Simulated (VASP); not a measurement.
# SrMg (Fm-3m) in VASP: settings compared, part 2 of 2

VASP 6.6.1. The steps go on from the part before.

## Step 3: Relaxation of cell and atoms, BLYP+D3(BJ)

INCAR

```
  AGGAC = 1.0
  AGGAX = 1.0
  ALDAC = 0.0
  ALDAX = 1.0
  ALGO = Normal
  EDIFF = 1E-7
  EDIFFG = -0.01
  ENCUT = 600
  GGA = B5
  GGA_COMPAT = False
  IBRION = 2
  ISIF = 3
  ISMEAR = 1
  IVDW = 12
  LASPH = True
  LCHARG = False
  LREAL = False
  LWAVE = False
  NELM = 120
  NELMIN = 4
  NSW = 50
  PREC = Accurate
  SIGMA = 0.05
  VDW_A1 = 0.4298
  VDW_A2 = 4.2359
  VDW_S6 = 1.0
  VDW_S8 = 2.6996
```

KPOINTS

```
k-points
0
Gamma
  6 6 6
```

POSCAR

```
SrMg
1.0
    0.0000000000      3.4995140000      3.4995140000
    3.4995140000      0.0000000000      3.4995140000
    3.4995140000      3.4995140000      0.0000000000
Sr Mg
1 1
Direct
    0.5000000000      0.5000000000      0.5000000000
    0.0000000000      0.0000000000      0.0000000000
```

Potentials or basis: VASP PAW PBE potentials, release 64 (Sr_sv, Mg).

Started as:

```sh
$ cat potpaw_PBE.64/Sr_sv/POTCAR potpaw_PBE.64/Mg/POTCAR > POTCAR
$ mpirun -np 1 vasp_std > vasp.out
```

OUTCAR:

```text
EDIFF = 1E-7
   EDIFFG = -0.01
   ENCUT = 600
   GGA = B5
   IBRION = 2
   ISIF = 3
   ISMEAR = 1
   IVDW = 12
   LASPH = True
   LREAL = False
   NELM = 120
   NELMIN = 4
   NSW = 50
   PREC = Accurate
 IVDW          = 12

 ion  position               nearest neighbor table
   1  0.500  0.500  0.500-   2 3.50   2 3.50   2 3.50   2 3.50   2 3.50   2 3.50
   2  0.000  0.000  0.000-   1 3.50   1 3.50   1 3.50   1 3.50   1 3.50   1 3.50

  LATTYP: Found a face centered cubic cell.
 ALAT       =     6.9990280000

  Lattice vectors:

 A1 = (   0.0000000000,   3.4995140000,   3.4995140000)
 A2 = (   3.4995140000,   0.0000000000,   3.4995140000)
 A3 = (   3.4995140000,   3.4995140000,   0.0000000000)

Analysis of symmetry for initial positions (statically):
=====================================================================
 Subroutine PRICEL returns:
 Original cell was already a primitive cell.

 Routine SETGRP: Setting up the symmetry group for a
 face centered cubic supercell.

 Subroutine GETGRP returns: Found 48 space group operations
 (whereof 48 operations were pure point group operations)
 out of a pool of 48 trial point group operations.

The static configuration has the point symmetry O_h .

Analysis of symmetry for dynamics (positions and initial velocities):
=====================================================================
 Subroutine PRICEL returns:
 Original cell was already a primitive cell.

 Routine SETGRP: Setting up the symmetry group for a
 face centered cubic supercell.

 Subroutine GETGRP returns: Found 48 space group operations
 (whereof 48 operations were pure point group operations)
 out of a pool of 48 trial point group operations.

The dynamic configuration has the point symmetry O_h .

 Subroutine INISYM returns: Found 48 space group operations
 (whereof 48 operations are pure point group operations),
 and found     1 'primitive' translations

----------------------------------------------------------------------------------------

                                     Primitive cell

  volume of cell :      85.7143

[... 78 lines left out ...]
   NELM   =    120;   NELMIN=  4; NELMDL= -5     # of ELM steps
   EDIFF  = 0.1E-06   stopping-criterion for ELM
   LREAL  =      F    real-space projection
   EDIFFG = -.1E-01   stopping-criterion for IOM
   NSW    =     50    number of steps for IOM
   IBRION =      2    ionic relax: 0-MD 1-quasi-New 2-CG
   NFREE  =      1    steps in history (QN), initial steepest desc. (CG)
   ISIF   =      3    stress and relaxation
   ISYM   =      2    0-nonsym 1-usesym 2-fastsym
   POTIM  = 0.5000    time-step for ionic-motion
   TEBEG  =    0.0;   TEEND  =   0.0 temperature during run
   PSTRESS=    0.0 pullay stress
   NELECT =      12.0000    total number of electrons
   NUPDOWN=      -1.0000    fix difference up-down
   EMIN   =  10.00;   EMAX   =-10.00  energy-range for DOS
   EFERMI =   0.00;   METHOD = LEGACY
   ISMEAR =     1;   SIGMA  =   0.05  broadening in eV -4-tet -1-fermi 0-gaus
   EFERMI_NEDOS =   21; number of points for ismear=-14 and -15
   IALGO  =     38    algorithm
   IMIX   =      4    mixing-type and parameters
     AMIX     =   0.40;   BMIX     =  1.00
     AMIX_MAG =   1.60;   BMIX_MAG =  1.00
  volume/ion in A,a.u.               =      42.86       289.21
  Fermi-wavevector in a.u.,A,eV,Ry     =   0.850062  1.606385  9.831654  0.722606
  Thomas-Fermi vector in A             =   1.965981
   LORBIT       =      0    0 simple, 1 ext, 2 COOP (PROOUT), +10 PAW based schemes
   GGA     = B5    functional components
   LHFCALC =     F    Hartree Fock is set to
   AEXX    =    0.0000 exact exchange contribution
   IVDW    =    12    specifies the selected vdW correction
   LEPSILON=     F    determine dielectric tensor
   LRPA    =     F    only Hartree local field effects (RPA)
 conjugate gradient relaxation of ions
 non-spin polarized calculation
 Methfessel and Paxton  Order N= 1 SIGMA  =   0.05
  energy-cutoff  :      600.00
  volume of cell :       85.71
 maximum number of plane-waves:      2884
   NGX = 19   NGY = 19   NGZ = 19

--------------------------------------- Ionic step        1  -------------------------------------------

 number of electron      12.0000000 magnetization

 Free energy of the ion-electron system (eV)
  ---------------------------------------------------
  ext. energy  EPLUGINS =         0.00000000
  ---------------------------------------------------
  free energy    TOTEN  =        -1.42995801 eV

  energy without entropy =       -1.42755986  energy(sigma->0) =       -1.42915863

------------------------ aborting loop because EDIFF is reached ----------------------------------------

 Edisp (eV)   -0.96668

 E8    (eV) :    -0.7580
[... 71 lines left out ...]
--------------------------------------- Ionic step        3  -------------------------------------------

 number of electron      12.0000000 magnetization

 Free energy of the ion-electron system (eV)
  ---------------------------------------------------
  ext. energy  EPLUGINS =         0.00000000
  ---------------------------------------------------
  free energy    TOTEN  =        -1.37675437 eV

  energy without entropy =       -1.37588654  energy(sigma->0) =       -1.37646509

 E-fermi :   2.0383     XC(G=0):  -7.1323

 val. band max:        2.0160411437   @ k =  -0.3333   0.5000   0.1667
 cond. band min:       2.0573328868   @ k =   0.3333   0.1667   0.0000
 fundamental gap:      0.0412917431
 Fermi energy:         2.0382747593

 k-point     1 :       0.0000    0.0000    0.0000
  band No.  band energies     occupation
      1     -34.3611      2.00000
      2     -16.3989      2.00000
      3     -16.3989      2.00000
      4     -16.3989      2.00000
      5      -2.5935      2.00000
      6       3.8932      0.00000
      7       3.8932      0.00000
      8       3.8932      0.00000
      9       4.5467      0.00000
     10       4.5467      0.00000
[... 226 lines left out ...]
  FREE ENERGIE OF THE ION-ELECTRON SYSTEM (eV)
  ---------------------------------------------------
  free  energy   TOTEN  =        -2.4139959647 eV

  energy  without entropy=       -2.4131281313  energy(sigma->0) =       -2.41370669

 reached required accuracy - stopping structural energy minimisation
```

OSZICAR:

```text
N       E                     dE             d eps       ncg     rms          rms(c)
DAV:   1     0.571993710164E+02    0.57199E+02   -0.59603E+03   320   0.107E+03
DAV:   2     0.278835227312E+01   -0.54411E+02   -0.53913E+02   346   0.190E+02
DAV:   3    -0.134119821749E+01   -0.41296E+01   -0.40733E+01   622   0.444E+01
[... 29 lines left out ...]
DAV:   6    -0.137676556976E+01   -0.67879E-04   -0.12241E-04   450   0.868E-02    0.400E-02
DAV:   7    -0.137675386039E+01    0.11709E-04   -0.14845E-05   416   0.421E-02    0.756E-03
DAV:   8    -0.137675443697E+01   -0.57658E-06   -0.30062E-06   538   0.110E-02    0.193E-03
DAV:   9    -0.137675428508E+01    0.15189E-06   -0.12728E-07   290   0.307E-03    0.121E-03
DAV:  10    -0.137675437115E+01   -0.86066E-07   -0.21035E-08   202   0.173E-03
   3 F= -.24139960E+01 E0= -.24137067E+01  d E =-.173553E-01
```

CONTCAR:

```text
SrMg
   1.00000000000000
    -0.0000000000000000    3.4188098203126471    3.4188098203126471
     3.4188098203126471    0.0000000000000000    3.4188098203126471
     3.4188098203126471    3.4188098203126471   -0.0000000000000000
  Sr              Mg
     1     1
Direct
     0.5000000000000000    0.5000000000000000    0.5000000000000000
     0.0000000000000000    0.0000000000000000    0.0000000000000000

  0.00000000E+00  0.00000000E+00  0.00000000E+00
  0.00000000E+00  0.00000000E+00  0.00000000E+00
```

Wall time 82 s (1 thread of Intel Xeon Platinum 8375C at 2.90GHz (Ice Lake), shared host); peak memory 0.25 GiB.

What came out:

```
Free energy                           : -2.4140 eV
Relaxed volume                        : 39.96 Å³/atom
Relaxed cell                          : a = 4.835 Å, b = 4.835 Å, c = 4.835 Å, α = 60.00°, β = 60.00°, γ = 60.00°
Space group after relaxing (to 0.1 Å) : Fm-3m (No. 225)
Energy gained by relaxing             : 8.7 meV/atom
Ionic steps                           : 3
Pressure after relaxing               : 0.0 GPa
Band gap on the k mesh                : zero (bands 6 and 7 overlap by 2.16 eV)
Dispersion energy per atom            : -0.519 eV
```

The path:
| step | energy change (eV) | largest force (eV/Å) | pressure (GPa) | volume (Å³) |
| --- | --- | --- | --- | --- |
| 1 | 0.0000 | 0.0000 | -0.93 | 85.71 |
| 2 | -0.0135 | 0.0000 | -0.47 | 82.65 |
| 3 | -0.0174 | 0.0000 | 0.02 | 79.92 |

Final structure:
```yaml
crystal:
  lattice:
    - [0.00000, 3.41881, 3.41881]
    - [3.41881, 0.00000, 3.41881]
    - [3.41881, 3.41881, 0.00000]
  atoms:
    - { symbol: Sr, position: [0.50000, 0.50000, 0.50000] }
    - { symbol: Mg, position: [0.00000, 0.00000, 0.00000] }
```

Caveat: the PAW data sets were made with another functional, which shifts forces and pressure a little.

The gap in the log of VASP goes by the Fermi energy; the results here count the filled bands.